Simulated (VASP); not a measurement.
# Sc2C (P-3m1) in VASP: settings compared

Aim: see how the results for Sc2C move with the level of theory and the settings. Levels: r2SCAN, r2SCAN+rVV10. Tasks: single point.

Everything below comes from runs of VASP 6.6.1. Logs are shortened: lines on timing, memory, paths and dates and some standing lists are left out, and cuts for length are marked.

### 1 The structure

It takes space group P-3m1 (No. 164, trigonal). The conventional cell has a = 3.324 Å, b = 3.324 Å, c = 5.661 Å, α = 90.00°, β = 90.00°, γ = 120.00°. Around Sc (site symmetry 3m) lie 3 C at 2.28 Å. Around C (site symmetry -3m) lie 6 Sc at 2.28 Å.

The cell comes from a database or a generator and needn't be the stable form of this composition.

### 2 Single point, r2SCAN

The input, POSCAR:

```
Sc2C
1.0
    3.3241942767      0.0000000000      0.0000000000
   -1.6620971383      2.8788366908      0.0000000000
    0.0000000000      0.0000000000      5.6608727523
Sc C
2 1
Direct
    0.3333333333      0.6666666667      0.2823385544
    0.6666666667      0.3333333333      0.7176614456
    0.0000000000      0.0000000000      0.5000000000
```

The input, INCAR.step1:

```
PREC     = Accurate       # precision mode
ENCUT    = 520            # plane-wave cutoff, eV
ISMEAR   = 1              # smearing method
SIGMA    = 0.01           # smearing width, eV
LREAL    = False          # projectors in reciprocal space
LASPH    = True           # aspherical terms in the spheres
NELM     = 60             # most SCF steps
NBANDS   = 20             # bands
GGA      = PE             # functional
ALGO     = Normal         # electronic algorithm
EDIFF    = 1E-4           # SCF threshold, eV
LWAVE    = True           # write WAVECAR
LCHARG   = False          # write CHGCAR
```

The input, INCAR.step2:

```
PREC     = Accurate       # precision mode
ENCUT    = 520            # plane-wave cutoff, eV
EDIFF    = 1E-7           # SCF threshold, eV
ISMEAR   = 1              # smearing method
SIGMA    = 0.01           # smearing width, eV
LREAL    = False          # projectors in reciprocal space
LASPH    = True           # aspherical terms in the spheres
NELM     = 60             # most SCF steps
ALGO     = Normal         # electronic algorithm
ISIF     = 2              # what is computed and relaxed
LWAVE    = False          # write WAVECAR
LCHARG   = True           # write CHGCAR
METAGGA  = R2SCAN         # meta-GGA
LMIXTAU  = True         
LELF     = True           # ELF
LVHAR    = True         
NBANDS   = 20             # bands
ISTART   = 1
```

The input, KPOINTS:

```
regular mesh
0
Gamma
  9 9 5
```

Potentials or basis: VASP PAW PBE potentials, release 64 (Sc_sv, C).

Command:

```bash
$ cat potpaw_PBE.64/Sc_sv/POTCAR potpaw_PBE.64/C/POTCAR > POTCAR
$ cp INCAR.step1 INCAR
$ mpirun -np 1 vasp_std > vasp.out
$ cp INCAR.step2 INCAR
$ mpirun -np 1 vasp_std > vasp.out
```

OUTCAR:

```text
PREC = Accurate
   ENCUT = 520
   EDIFF = 1E-7
   ISMEAR = 1
   LREAL = False
   LASPH = True
   NELM = 60
   ISIF = 2
   METAGGA = R2SCAN
   ISTART = 1

 ion  position               nearest neighbor table
   1  0.333  0.667  0.282-   3 2.28   3 2.28   3 2.28   2 3.12   2 3.12   2 3.12
   2  0.667  0.333  0.718-   3 2.28   3 2.28   3 2.28   1 3.12   1 3.12   1 3.12
   3  0.000  0.000  0.500-   1 2.28   2 2.28   2 2.28   1 2.28   2 2.28   1 2.28

  LATTYP: Found a hexagonal cell.
 ALAT       =     3.3241942767
 C/A-ratio  =     1.7029307799

  Lattice vectors:

 A1 = (   3.3241942767,   0.0000000000,   0.0000000000)
 A2 = (  -1.6620971383,   2.8788366908,   0.0000000000)
 A3 = (   0.0000000000,   0.0000000000,   5.6608727523)

Analysis of symmetry for initial positions (statically):
=====================================================================
 Subroutine PRICEL returns:
 Original cell was already a primitive cell.

 Routine SETGRP: Setting up the symmetry group for a
 hexagonal supercell.

 Subroutine GETGRP returns: Found 12 space group operations
 (whereof 12 operations were pure point group operations)
 out of a pool of 24 trial point group operations.

The static configuration has the point symmetry D_3d.

Analysis of symmetry for dynamics (positions and initial velocities):
=====================================================================
 Subroutine PRICEL returns:
 Original cell was already a primitive cell.

 Routine SETGRP: Setting up the symmetry group for a
 hexagonal supercell.

 Subroutine GETGRP returns: Found 12 space group operations
 (whereof 12 operations were pure point group operations)
 out of a pool of 24 trial point group operations.

The dynamic configuration has the point symmetry D_3d.

 Subroutine INISYM returns: Found 12 space group operations
 (whereof 12 operations are pure point group operations),
 and found     1 'primitive' translations

----------------------------------------------------------------------------------------

                                     Primitive cell

  volume of cell :      54.1735

  direct lattice vectors                    reciprocal lattice vectors
     3.324194277  0.000000000  0.000000000     0.300824776  0.173681266  0.000000000
    -1.662097138  2.878836691  0.000000000     0.000000000  0.347362531  0.000000000
     0.000000000  0.000000000  5.660872752     0.000000000  0.000000000  0.176651206

  length of vectors
     3.324194277  3.324194277  5.660872752     0.347362531  0.347362531  0.176651206

  position of ions in fractional coordinates (direct lattice)
     0.333333333  0.666666667  0.282338554
     0.666666667  0.333333333  0.717661446
     0.000000000  0.000000000  0.500000000

  ion indices of the primitive-cell ions
   primitive index   ion index
                 1           1
                 2           2
                 3           3

----------------------------------------------------------------------------------------

 KPOINTS: regular mesh

Automatic generation of k-mesh.
 Grid dimensions read from file:
 generate k-points for:    9    9    5

 Generating k-lattice:

  Cartesian coordinates                     Fractional coordinates (reciprocal lattice)
     0.033424975  0.019297918  0.000000000     0.111111111  0.000000000  0.000000000
     0.000000000  0.038595837  0.000000000     0.000000000  0.111111111  0.000000000
     0.000000000  0.000000000  0.035330241     0.000000000  0.000000000  0.200000000

  Length of vectors
     0.038595837  0.038595837  0.035330241

  Shift w.r.t. Gamma in fractional coordinates (k-lattice)
     0.000000000  0.000000000  0.000000000

 Subroutine IBZKPT returns following result:
 ===========================================

 Found     50 irreducible k-points:

 Following reciprocal coordinates:
            Coordinates               Weight
  0.000000  0.000000  0.000000      1.000000
  0.111111  0.000000  0.000000      6.000000
  0.222222  0.000000  0.000000      6.000000
  0.333333  0.000000  0.000000      6.000000
  0.444444  0.000000  0.000000      6.000000
  0.111111  0.111111  0.000000      6.000000
[... 16 lines left out ...]
  0.222222  0.111111  0.200000     12.000000
 -0.111111  0.333333  0.200000     12.000000
 [... further k-points ...]
   k-points           NKPTS =     50   k-points in BZ     NKDIM =     50   number of bands    NBANDS=     20
   number of dos      NEDOS =    301   number of ions     NIONS =      3
   total plane-waves  NPLWV =  32928
   dimension x,y,z NGX =    28 NGY =   28 NGZ =   42
   dimension x,y,z NGXF=    56 NGYF=   56 NGZF=   84
   ions per type =               2   1
   NGX,Y,Z   is equivalent  to a cutoff of  14.00, 14.00, 12.33 a.u.
   NGXF,Y,Z  is equivalent  to a cutoff of  28.01, 28.01, 24.67 a.u.
 SYSTEM =  unknown system
   PREC   = accura    normal or accurate (medium, high low for compatibility)
   ISTART =      1    job   : 0-new  1-cont  2-samecut
   ICHARG =      0    charge: 1-file 2-atom 10-const
   ISPIN  =      1    spin polarized calculation?
   LNONCOLLINEAR =      F non collinear calculations
   LSORBIT =      F    spin-orbit coupling
   LASPH  =      T    aspherical Exc in radial PAW
   ENCUT  =  520.0 eV  38.22 Ry    6.18 a.u.   6.18  6.18 10.53*2*pi/ulx,y,z
   NELM   =     60;   NELMIN=  2; NELMDL=  0     # of ELM steps
   EDIFF  = 0.1E-06   stopping-criterion for ELM
   LREAL  =      F    real-space projection
   EDIFFG = 0.1E-05   stopping-criterion for IOM
   NSW    =      0    number of steps for IOM
   IBRION =     -1    ionic relax: 0-MD 1-quasi-New 2-CG
   NFREE  =      0    steps in history (QN), initial steepest desc. (CG)
   ISIF   =      2    stress and relaxation
   ISYM   =      2    0-nonsym 1-usesym 2-fastsym
   POTIM  = 0.5000    time-step for ionic-motion
   TEBEG  =    0.0;   TEEND  =   0.0 temperature during run
   PSTRESS=    0.0 pullay stress
   NELECT =      26.0000    total number of electrons
   NUPDOWN=      -1.0000    fix difference up-down
   EMIN   =  10.00;   EMAX   =-10.00  energy-range for DOS
   EFERMI =   0.00;   METHOD = LEGACY
   ISMEAR =     1;   SIGMA  =   0.01  broadening in eV -4-tet -1-fermi 0-gaus
   EFERMI_NEDOS =   21; number of points for ismear=-14 and -15
   IALGO  =     38    algorithm
   IMIX   =      4    mixing-type and parameters
     AMIX     =   0.40;   BMIX     =  1.00
     AMIX_MAG =   1.60;   BMIX_MAG =  1.00
  volume/ion in A,a.u.               =      18.06       121.86
  Fermi-wavevector in a.u.,A,eV,Ry     =   1.281751  2.422158 22.352817  1.642886
  Thomas-Fermi vector in A             =   2.414103
   LORBIT       =      0    0 simple, 1 ext, 2 COOP (PROOUT), +10 PAW based schemes
   METAGGA = R2SCAN    functional components
   LHFCALC =     F    Hartree Fock is set to
   AEXX    =    0.0000 exact exchange contribution
   IVDW    =     0    specifies the selected vdW correction
   LEPSILON=     F    determine dielectric tensor
   LRPA    =     F    only Hartree local field effects (RPA)
 non-spin polarized calculation
 Methfessel and Paxton  Order N= 1 SIGMA  =   0.01
  energy-cutoff  :      520.00
  volume of cell :       54.17
 maximum number of plane-waves:      1476
 NGX is ok and might be reduce to    28
   NGX = 13   NGY = 13   NGZ = 21

 number of electron      25.9999999 magnetization

 Free energy of the ion-electron system (eV)
  ---------------------------------------------------
  ext. energy  EPLUGINS =         0.00000000
  ---------------------------------------------------
  free energy    TOTEN  =       -34.28285428 eV

  energy without entropy =      -34.28281670  energy(sigma->0) =      -34.28284176

 E-fermi :   4.1616     XC(G=0): -10.8589

 val. band max:        4.1505826592   @ k =   0.4444   0.1111   0.0000
 cond. band min:       4.1638922670   @ k =   0.3333   0.2222   0.4000
 fundamental gap:      0.0133096078
 Fermi energy:         4.1615539429

 k-point     1 :       0.0000    0.0000    0.0000
  band No.  band energies     occupation
      1     -47.1407      2.00000
      2     -47.0789      2.00000
      3     -25.0088      2.00000
      4     -24.6740      2.00000
      5     -24.6740      2.00000
      6     -24.6269      2.00000
[... 12 lines left out ...]
     19       7.7985      0.00000
     20       7.7985      0.00000

 k-point     2 :       0.1111    0.0000    0.0000
  band No.  band energies     occupation
      1     -47.1349      2.00000
      2     -47.0765      2.00000
      3     -24.9968      2.00000
      4     -24.7157      2.00000
      5     -24.6875      2.00000
      6     -24.6571      2.00000
[... 12 lines left out ...]
     19       7.9115      0.00000
     20       7.9808      0.00000

 k-point     3 :       0.2222    0.0000    0.0000
  band No.  band energies     occupation
      1     -47.1198      2.00000
      2     -47.0708      2.00000
      3     -24.9703      2.00000
      4     -24.8119      2.00000
      5     -24.7269      2.00000
      6     -24.7181      2.00000
[... 12 lines left out ...]
     19       8.2040      0.00000
     20       8.2260      0.00000

 k-point     4 :       0.3333    0.0000    0.0000
  band No.  band energies     occupation
      1     -47.1012      2.00000
      2     -47.0657      2.00000
      3     -24.9703      2.00000
      4     -24.9050      2.00000
      5     -24.7786      2.00000
      6     -24.7502      2.00000
[... 12 lines left out ...]
     19       8.3461      0.00000
     20       8.4560      0.00000

 k-point     5 :       0.4444    0.0000    0.0000
  band No.  band energies     occupation
      1     -47.0870      2.00000
      2     -47.0644      2.00000
      3     -25.0146      2.00000
      4     -24.9467      2.00000
      5     -24.7747      2.00000
      6     -24.7702      2.00000
[... 12 lines left out ...]
     19       8.4783      0.00000
     20       8.5127      0.00000
[... 353 lines left out ...]
      6     -24.7616      2.00000
[... 12 lines left out ...]
     19       8.2635      0.00000
     20       8.3600      0.00000

 k-point    22 :       0.1111    0.1111    0.2000
  band No.  band energies     occupation
      1     -47.1229      2.00000
      2     -47.0740      2.00000
      3     -24.9660      2.00000
      4     -24.7755      2.00000
      5     -24.7365      2.00000
      6     -24.6799      2.00000
[... 12 lines left out ...]
     19       8.0200      0.00000
     20       8.2619      0.00000

 k-point    23 :       0.2222    0.1111    0.2000
  band No.  band energies     occupation
      1     -47.1063      2.00000
      2     -47.0683      2.00000
      3     -24.9628      2.00000
      4     -24.8553      2.00000
      5     -24.7912      2.00000
      6     -24.7154      2.00000
[... 12 lines left out ...]
     19       8.0933      0.00000
     20       8.6194      0.00000

 k-point    24 :      -0.1111    0.3333    0.2000
  band No.  band energies     occupation
      1     -47.1063      2.00000
      2     -47.0683      2.00000
      3     -24.9554      2.00000
      4     -24.8718      2.00000
      5     -24.7808      2.00000
      6     -24.7201      2.00000
[... 12 lines left out ...]
     19       7.9543      0.00000
     20       8.6034      0.00000

 [... further k-points ...]

------------------------ aborting loop because EDIFF is reached ----------------------------------------

  FORCE on cell =-STRESS in cart. coord.  units (eV):
  Direction    XX          YY          ZZ          XY          YZ          ZX
  --------------------------------------------------------------------------------------
  -------------------------------------------------------------------------------------
  Total        0.1607547      0.1607547      0.1604252      0.0000000     -0.0000000      0.0000000
  in kB        4.7543087      4.7543087      4.7445644      0.0000000     -0.0000000      0.0000000
  external PRESSURE =       4.7510606 kB  Pullay stress =       0.0000000 kB

 VOLUME and BASIS-vectors are now :
 -----------------------------------------------------------------------------
  energy-cutoff  :      520.00
  volume of cell :       54.17
      direct lattice vectors                 reciprocal lattice vectors
     3.324194277  0.000000000  0.000000000     0.300824776  0.173681266  0.000000000
    -1.662097138  2.878836691  0.000000000     0.000000000  0.347362531  0.000000000
     0.000000000  0.000000000  5.660872752     0.000000000  0.000000000  0.176651206

 POSITION                                       TOTAL-FORCE (eV/Angst)
 -----------------------------------------------------------------------------------
     -0.00000      1.91922      1.59828         0.000000      0.000000     -0.074151
      1.66210      0.95961      4.06259        -0.000000     -0.000000      0.074151
      0.00000      0.00000      2.83044         0.000000      0.000000     -0.000000
 -----------------------------------------------------------------------------------
    total drift:                                0.000000     -0.000000     -0.000000

  FREE ENERGIE OF THE ION-ELECTRON SYSTEM (eV)
  ---------------------------------------------------
  free  energy   TOTEN  =       -34.2828542842 eV

  energy  without entropy=      -34.2828167020  energy(sigma->0) =      -34.28284176
```

It took 1.9 min on 1 thread of Intel Xeon 6975P-C (Granite Rapids), shared host; peak memory 0.21 GiB.

What came out:

| Item | Value |
| --- | --- |
| Free energy | -34.2829 eV |
| Pressure | 0.5 GPa |
| Largest force | 0.074 eV/Å |
| Band gap on the k mesh | none (metal or under the smearing width) |

Forces in eV/Å, atoms in the order of the input:
```
Sc   0.000  0.000 -0.074
Sc   0.000  0.000  0.074
C    0.000  0.000  0.000
```

Caveat: the PAW data sets were made with another functional, which shifts forces and pressure a little.

### 3 Single point, r2SCAN+rVV10

This run uses another cell than the first one, of 18.12 Å³/atom, 1.003 times its volume.

The input, POSCAR:

```
Sc2C
1.0
    3.3328371529      0.0000000000      0.0000000000
   -1.6664185764      2.8863216411      0.0000000000
    0.0000000000      0.0000000000      5.6498681600
Sc C
2 1
Direct
    0.3333333333      0.6666666667      0.2824363300
    0.6666666667      0.3333333333      0.7175636700
    0.0000000000      0.0000000000      0.5000000000
```

The input, INCAR.step1:

```
ALGO = Normal
EDIFF = 1E-4
ENCUT = 520
GGA = PE
ISMEAR = 1
LASPH = True
LCHARG = False
LREAL = False
LWAVE = True
NBANDS = 20
NELM = 80
PREC = Accurate
SIGMA = 0.1
```

The input, INCAR.step2:

```
ALGO = Normal
BPARAM = 11.95
CPARAM = 0.0093
EDIFF = 1E-6
ENCUT = 520
ISIF = 2
ISMEAR = 1
ISTART = 1
IVDW_NL = 2
LASPH = True
LCHARG = True
LELF = True
LMIXTAU = True
LREAL = False
LUSE_VDW = True
LVHAR = True
LWAVE = False
METAGGA = R2SCAN
NBANDS = 20
NELM = 80
PREC = Accurate
SIGMA = 0.1
```

The input, KPOINTS:

```
k-points
0
Gamma
  9 9 5
```

Potentials or basis: VASP PAW PBE potentials, release 64 (Sc_sv, C).

Command:

```bash
$ cat potpaw_PBE.64/Sc_sv/POTCAR potpaw_PBE.64/C/POTCAR > POTCAR
$ cp INCAR.step1 INCAR
$ mpirun -np 1 vasp_std > vasp.out
$ cp INCAR.step2 INCAR
$ mpirun -np 1 vasp_std > vasp.out
```

Wall time 2.4 min (1 thread of Intel Xeon 6975P-C (Granite Rapids), shared host); peak memory 0.34 GiB.

Results (log left out):

```yaml
Free_energy: -33.6812 eV
Pressure: -0.4 GPa
Largest_force: 0.091 eV/Å
Band_gap_on_the_k_mesh: none (metal or under the smearing width)
```

Forces on the atoms (eV/Å):
```
Sc   0.000  0.000 -0.091
Sc   0.000  0.000  0.091
C    0.000  0.000  0.000
```

Stress tensor (GPa, compression positive):
```
-0.72  0.00  0.00
 0.00 -0.72  0.00
 0.00  0.00  0.14
```

Levels at points of the mesh, in eV from the Fermi level:
```tsv
k point	band 9	band 10	band 11	band 12	band 13	band 14	band 15	band 16	band 17	band 18
(0.00, 0.00, 0.00)	-10.88	-3.95	-2.51	-1.58	-1.58	1.98	2.07	2.07	2.76	2.76
```

Caveat: the PAW data sets were made with another functional, which shifts forces and pressure a little.
